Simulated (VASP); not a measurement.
# GaIr (Cmmm) in VASP: notebook

The runs below take GaIr through single point, with r2SCAN.

Everything below comes from runs of VASP 6.6.1. Logs are shortened: lines on timing, memory, paths and dates and some standing lists are left out, and cuts for length are marked.

## 1. The cell of the first run

It takes space group Cmmm (No. 65, orthorhombic). The conventional cell has a = 4.036 Å, b = 4.461 Å, c = 3.004 Å, α = 90.00°, β = 90.00°, γ = 90.00°. Ga (site symmetry mmm) has 8 Ir at 2.52 to 2.69 Å and 6 Ga at 3.00 to 3.01 Å within 3.3 Å. Within 3.3 Å of Ir (site symmetry mmm) lie 8 Ga at 2.52 to 2.69 Å and 6 Ir at 3.00 to 3.01 Å.

## 2. Single point, r2SCAN (strain -0.1000 x Voigt [0, 0, 0, 0, 1, 0])

File POSCAR:

```
GaIr
1.0
    3.0040000000      0.0000000000     -0.1502000000
    0.0000000000      3.0040000000      0.0000000000
   -0.1502000000      0.0000000000      3.0040000000
Ga Ir
1 1
Direct
    0.0000000000      0.0000000000      0.0000000000
    0.5000000000      0.5000000000      0.5000000000
```

File INCAR.step1:

```
  ALGO = Normal
  EDIFF = 1E-4
  ENCUT = 520
  GGA = PE
  ISMEAR = 0
  LASPH = True
  LCHARG = False
  LREAL = False
  LWAVE = True
  NBANDS = 18
  NELM = 60
  PREC = Accurate
  SIGMA = 0.15
```

File INCAR.step2:

```
  ALGO = Normal
  EDIFF = 1E-7
  ENCUT = 520
  ISIF = 2
  ISMEAR = 0
  ISTART = 1
  LASPH = True
  LCHARG = False
  LMIXTAU = True
  LREAL = False
  LWAVE = False
  METAGGA = R2SCAN
  NBANDS = 18
  NELM = 60
  PREC = Accurate
  SIGMA = 0.15
```

File KPOINTS:

```
k-points
0
Gamma
  16 16 16
```

Potentials or basis: VASP PAW PBE potentials, release 64 (Ga_d, Ir).

On the command line:

```console
$ cat potpaw_PBE.64/Ga_d/POTCAR potpaw_PBE.64/Ir/POTCAR > POTCAR
$ cp INCAR.step1 INCAR
$ mpirun -np 1 vasp_std > vasp.out
$ cp INCAR.step2 INCAR
$ mpirun -np 1 vasp_std > vasp.out
```

OUTCAR:

```text
EDIFF = 1E-7
   ENCUT = 520
   ISIF = 2
   ISMEAR = 0
   ISTART = 1
   LASPH = True
   LREAL = False
   METAGGA = R2SCAN
   NELM = 60
   PREC = Accurate

 ion  position               nearest neighbor table
   1  0.000  0.000  0.000-   2 2.52   2 2.52   2 2.52   2 2.52   2 2.69   2 2.69   2 2.69   2 2.69

   2  0.500  0.500  0.500-   1 2.52   1 2.52   1 2.52   1 2.52   1 2.69   1 2.69   1 2.69   1 2.69

  LATTYP: Found a base centered orthorhombic cell.
 ALAT       =     4.0358826643
 B/A-ratio  =     1.1052631579
 C/A-ratio  =     0.7443229276

  Lattice vectors:

 A1 = (  -0.1502000000,   0.0000000000,   3.0040000000)
 A2 = (   3.0040000000,   0.0000000000,  -0.1502000000)
 A3 = (   0.0000000000,   3.0040000000,   0.0000000000)

Analysis of symmetry for initial positions (statically):
=====================================================================
 Subroutine PRICEL returns:
 Original cell was already a primitive cell.

 Routine SETGRP: Setting up the symmetry group for a
 base centered orthorhombic supercell.

 Subroutine GETGRP returns: Found  8 space group operations
 (whereof  8 operations were pure point group operations)
 out of a pool of  8 trial point group operations.

The static configuration has the point symmetry D_2h.

Analysis of symmetry for dynamics (positions and initial velocities):
=====================================================================
 Subroutine PRICEL returns:
 Original cell was already a primitive cell.

 Routine SETGRP: Setting up the symmetry group for a
 base centered orthorhombic supercell.

 Subroutine GETGRP returns: Found  8 space group operations
 (whereof  8 operations were pure point group operations)
 out of a pool of  8 trial point group operations.

The dynamic configuration has the point symmetry D_2h.

 Subroutine INISYM returns: Found  8 space group operations
 (whereof  8 operations are pure point group operations),
 and found     1 'primitive' translations

----------------------------------------------------------------------------------------

                                     Primitive cell

  volume of cell :      27.0404

  direct lattice vectors                    reciprocal lattice vectors
[... 76 lines left out ...]
   NGXF,Y,Z  is equivalent  to a cutoff of  26.53, 26.56, 26.53 a.u.
 SYSTEM =  unknown system
   PREC   = accura    normal or accurate (medium, high low for compatibility)
   ISTART =      1    job   : 0-new  1-cont  2-samecut
   ICHARG =      0    charge: 1-file 2-atom 10-const
   ISPIN  =      1    spin polarized calculation?
   LNONCOLLINEAR =      F non collinear calculations
   LSORBIT =      F    spin-orbit coupling
   LASPH  =      T    aspherical Exc in radial PAW
   ENCUT  =  520.0 eV  38.22 Ry    6.18 a.u.   5.59  5.59  5.59*2*pi/ulx,y,z
   NELM   =     60;   NELMIN=  2; NELMDL=  0     # of ELM steps
   EDIFF  = 0.1E-06   stopping-criterion for ELM
   LREAL  =      F    real-space projection
   EDIFFG = 0.1E-05   stopping-criterion for IOM
   NSW    =      0    number of steps for IOM
   IBRION =     -1    ionic relax: 0-MD 1-quasi-New 2-CG
   NFREE  =      0    steps in history (QN), initial steepest desc. (CG)
   ISIF   =      2    stress and relaxation
   ISYM   =      2    0-nonsym 1-usesym 2-fastsym
   POTIM  = 0.5000    time-step for ionic-motion
   TEBEG  =    0.0;   TEEND  =   0.0 temperature during run
   PSTRESS=    0.0 pullay stress
   NELECT =      22.0000    total number of electrons
   NUPDOWN=      -1.0000    fix difference up-down
   EMIN   =  10.00;   EMAX   =-10.00  energy-range for DOS
   EFERMI =   0.00;   METHOD = LEGACY
   ISMEAR =     0;   SIGMA  =   0.15  broadening in eV -4-tet -1-fermi 0-gaus
   EFERMI_NEDOS =   21; number of points for ismear=-14 and -15
   IALGO  =     38    algorithm
   IMIX   =      4    mixing-type and parameters
     AMIX     =   0.40;   BMIX     =  1.00
     AMIX_MAG =   1.60;   BMIX_MAG =  1.00
  volume/ion in A,a.u.               =      13.52        91.24
  Fermi-wavevector in a.u.,A,eV,Ry     =   1.528310  2.888087 31.779562  2.335732
  Thomas-Fermi vector in A             =   2.636086
   LORBIT       =      0    0 simple, 1 ext, 2 COOP (PROOUT), +10 PAW based schemes
   METAGGA = R2SCAN    functional components
   LHFCALC =     F    Hartree Fock is set to
   AEXX    =    0.0000 exact exchange contribution
   IVDW    =     0    specifies the selected vdW correction
   LEPSILON=     F    determine dielectric tensor
   LRPA    =     F    only Hartree local field effects (RPA)
 non-spin polarized calculation
 Gauss-broadening in eV      SIGMA  =   0.15
  energy-cutoff  :      520.00
  volume of cell :       27.04
 maximum number of plane-waves:       746
   NGX = 11   NGY = 11   NGZ = 11

 number of electron      22.0000001 magnetization

 Free energy of the ion-electron system (eV)
  ---------------------------------------------------
  ext. energy  EPLUGINS =         0.00000000
  ---------------------------------------------------
  free energy    TOTEN  =       -64.62070603 eV

  energy without entropy =      -64.61523362  energy(sigma->0) =      -64.61796983

 E-fermi :  10.1512     XC(G=0): -14.9637

 val. band max:       10.1503216120   @ k =   0.4375   0.4375   0.0625
 cond. band min:      10.1517049770   @ k =   0.3750   0.5000  -0.0000
 fundamental gap:      0.0013833650
 Fermi energy:        10.1512420447

 k-point     1 :       0.0000    0.0000    0.0000
  band No.  band energies     occupation
      1      -6.1556      2.00000
      2      -6.1413      2.00000
      3      -5.9205      2.00000
      4      -5.8828      2.00000
      5      -5.8433      2.00000
      6      -3.5562      2.00000
[... 481 lines left out ...]
      5      -5.8628      2.00000
      6      -1.2557      2.00000
[... 10 lines left out ...]
     17      24.0791      0.00000
     18      26.3537      0.00000

 [... further k-points ...]
[... 5 lines left out ...]
  --------------------------------------------------------------------------------------
  -------------------------------------------------------------------------------------
  Total        1.6401647      1.6257100      1.6401647      0.0000000      0.0000000      1.5445326
  in kB       97.1818924     96.3254353     97.1818924      0.0000000      0.0000000     91.5155669
  external PRESSURE =      96.8964067 kB  Pullay stress =       0.0000000 kB

 VOLUME and BASIS-vectors are now :
 -----------------------------------------------------------------------------
  energy-cutoff  :      520.00
  volume of cell :       27.04
      direct lattice vectors                 reciprocal lattice vectors
     3.004000000  0.000000000 -0.150200000     0.333723790  0.000000000  0.016686190
     0.000000000  3.004000000  0.000000000     0.000000000  0.332889481  0.000000000
    -0.150200000  0.000000000  3.004000000     0.016686190  0.000000000  0.333723790

 POSITION                                       TOTAL-FORCE (eV/Angst)
 -----------------------------------------------------------------------------------
      0.00000      0.00000      0.00000        -0.000000      0.000000      0.000000
      1.42690      1.50200      1.42690         0.000000      0.000000      0.000000
 -----------------------------------------------------------------------------------
    total drift:                                0.000000      0.000000     -0.000000

  FREE ENERGIE OF THE ION-ELECTRON SYSTEM (eV)
  ---------------------------------------------------
  free  energy   TOTEN  =       -64.6207060338 eV

  energy  without entropy=      -64.6152336229  energy(sigma->0) =      -64.61796983
```

OSZICAR.step1:

```text
N       E                     dE             d eps       ncg     rms          rms(c)
DAV:   1     0.130223763912E+03    0.13022E+03   -0.11164E+04 26350   0.211E+03
DAV:   2    -0.447003893907E+01   -0.13469E+03   -0.12878E+03 23856   0.369E+02
DAV:   3    -0.126957486757E+02   -0.82257E+01   -0.81414E+01 26730   0.841E+01
DAV:   4    -0.128123859683E+02   -0.11664E+00   -0.11655E+00 27556   0.989E+00
DAV:   5    -0.128149300210E+02   -0.25441E-02   -0.25438E-02 29508   0.137E+00    0.127E+01
DAV:   6    -0.124365418613E+02    0.37839E+00   -0.12217E+00 25998   0.101E+01    0.442E+00
DAV:   7    -0.123798313491E+02    0.56711E-01   -0.81936E-02 34706   0.615E+00    0.256E+00
DAV:   8    -0.123622299811E+02    0.17601E-01   -0.18983E-02 33948   0.137E+00    0.271E-01
DAV:   9    -0.123615363868E+02    0.69359E-03   -0.15058E-03 29948   0.723E-01    0.491E-02
DAV:  10    -0.123615422272E+02   -0.58404E-05   -0.59813E-05 16220   0.101E-01
   1 F= -.12361542E+02 E0= -.12358571E+02  d E =-.594174E-02
```

Wall time 12 min (1 thread of Oxide Virtual Turin-like, shared host); peak memory 0.4 GiB.

What came out:

```yaml
Free_energy: -64.6207 eV
Pressure: 9.7 GPa
Band_gap_on_the_k_mesh: zero (bands 11 and 12 overlap by 0.80 eV)
```

Stress tensor (GPa, compression positive):
```
9.72 0.00 9.15
0.00 9.63 0.00
9.15 0.00 9.72
```

Levels at points of the mesh, in eV from the Fermi level:
| k point | band 8 | band 9 | band 10 | band 11 | band 12 | band 13 | band 14 | band 15 |
| --- | --- | --- | --- | --- | --- | --- | --- | --- |
| (0.00, 0.00, 0.00) | -5.51 | -1.85 | -1.84 | -1.58 | 3.92 | 4.01 | 4.32 | 10.42 |
| (0.50, 0.00, 0.00) | -5.32 | -4.06 | -3.90 | -1.69 | 0.29 | 8.79 | 10.78 | 11.03 |
| (0.00, 0.50, 0.00) | -5.15 | -4.45 | -3.59 | -1.79 | 0.25 | 9.15 | 10.87 | 11.66 |
| (0.50, 0.50, 0.00) | -3.74 | -3.74 | -3.03 | -2.89 | -0.22 | 3.05 | 3.93 | 8.52 |
| (0.50, 0.00, 0.50) | -4.39 | -3.01 | -3.01 | -2.91 | -0.28 | 2.53 | 4.54 | 8.86 |
| (0.50, 0.50, 0.50) | -7.15 | -1.64 | -0.17 | -0.13 | 2.69 | 3.77 | 4.47 | 5.98 |

Caveat: the cell differs from its parent crystal (strain -0.1000 x Voigt [0, 0, 0, 0, 1, 0]); the cell stands under pressure; the PAW data sets were made with another functional, which shifts forces and pressure a little; spin-orbit coupling is left out, which moves the levels of the heavy elements.

## 3. Single point, r2SCAN (strain +0.0875 x Voigt [0, 0, 0, 0, 1, 0])

File POSCAR:

```
GaIr
1.0
    3.0040000000      0.0000000000      0.1314250000
    0.0000000000      3.0040000000      0.0000000000
    0.1314250000      0.0000000000      3.0040000000
Ga Ir
1 1
Direct
    0.0000000000      0.0000000000      0.0000000000
    0.5000000000      0.5000000000      0.5000000000
```

File INCAR.step1:

```
PREC = Accurate ; ENCUT = 520
ISMEAR = 0 ; SIGMA = 0.15
LREAL = F ; LASPH = T
NELM = 60 ; NBANDS = 18
GGA = PE ; ALGO = Normal
EDIFF = 1E-4 ; LWAVE = T
LCHARG = F
```

File INCAR.step2:

```
PREC = Accurate ; ENCUT = 520
EDIFF = 1E-6 ; ISMEAR = 0
SIGMA = 0.15 ; LREAL = F
LASPH = T ; NELM = 60
ALGO = Normal ; ISIF = 2
LWAVE = F ; LCHARG = T
METAGGA = R2SCAN ; LMIXTAU = T
LELF = T ; LVHAR = T
NBANDS = 18 ; ISTART = 1
```

File KPOINTS:

```
regular mesh
0
Gamma
  16 16 16
```

Potentials or basis: VASP PAW PBE potentials, release 64 (Ga_d, Ir).

On the command line:

```console
$ cat potpaw_PBE.64/Ga_d/POTCAR potpaw_PBE.64/Ir/POTCAR > POTCAR
$ cp INCAR.step1 INCAR
$ mpirun -np 1 vasp_std > vasp.out
$ cp INCAR.step2 INCAR
$ mpirun -np 1 vasp_std > vasp.out
```

It took 11 min on 1 thread of Oxide Virtual Turin-like, shared host; peak memory 0.4 GiB.

It converged, with:

```yaml
Free_energy: -64.6396 eV
Pressure: 9.0 GPa
Band_gap_on_the_k_mesh: zero (bands 11 and 12 overlap by 0.86 eV)
```

Stress tensor (GPa, compression positive):
```
 9.02  0.00 -7.84
 0.00  8.89  0.00
-7.84  0.00  9.02
```

Levels at points of the mesh, in eV from the Fermi level:
| k point | band 8 | band 9 | band 10 | band 11 | band 12 | band 13 | band 14 | band 15 |
| --- | --- | --- | --- | --- | --- | --- | --- | --- |
| (0.00, 0.00, 0.00) | -5.53 | -1.84 | -1.81 | -1.60 | 3.91 | 4.01 | 4.27 | 10.36 |
| (0.50, 0.00, 0.00) | -5.29 | -4.05 | -3.93 | -1.69 | 0.28 | 8.84 | 10.87 | 11.14 |
| (0.00, 0.50, 0.00) | -5.16 | -4.40 | -3.65 | -1.76 | 0.25 | 9.11 | 10.95 | 11.68 |
| (0.50, 0.50, 0.00) | -3.76 | -3.75 | -3.02 | -2.91 | -0.22 | 3.04 | 3.90 | 8.61 |
| (0.50, 0.00, 0.50) | -4.32 | -3.12 | -3.01 | -2.92 | -0.27 | 2.61 | 4.40 | 8.88 |
| (0.50, 0.50, 0.50) | -7.16 | -1.61 | -0.16 | -0.13 | 2.78 | 3.70 | 4.33 | 6.10 |

Caveat: the cell differs from its parent crystal (strain +0.0875 x Voigt [0, 0, 0, 0, 1, 0]); the cell stands under pressure; the PAW data sets were made with another functional, which shifts forces and pressure a little; spin-orbit coupling is left out, which moves the levels of the heavy elements.
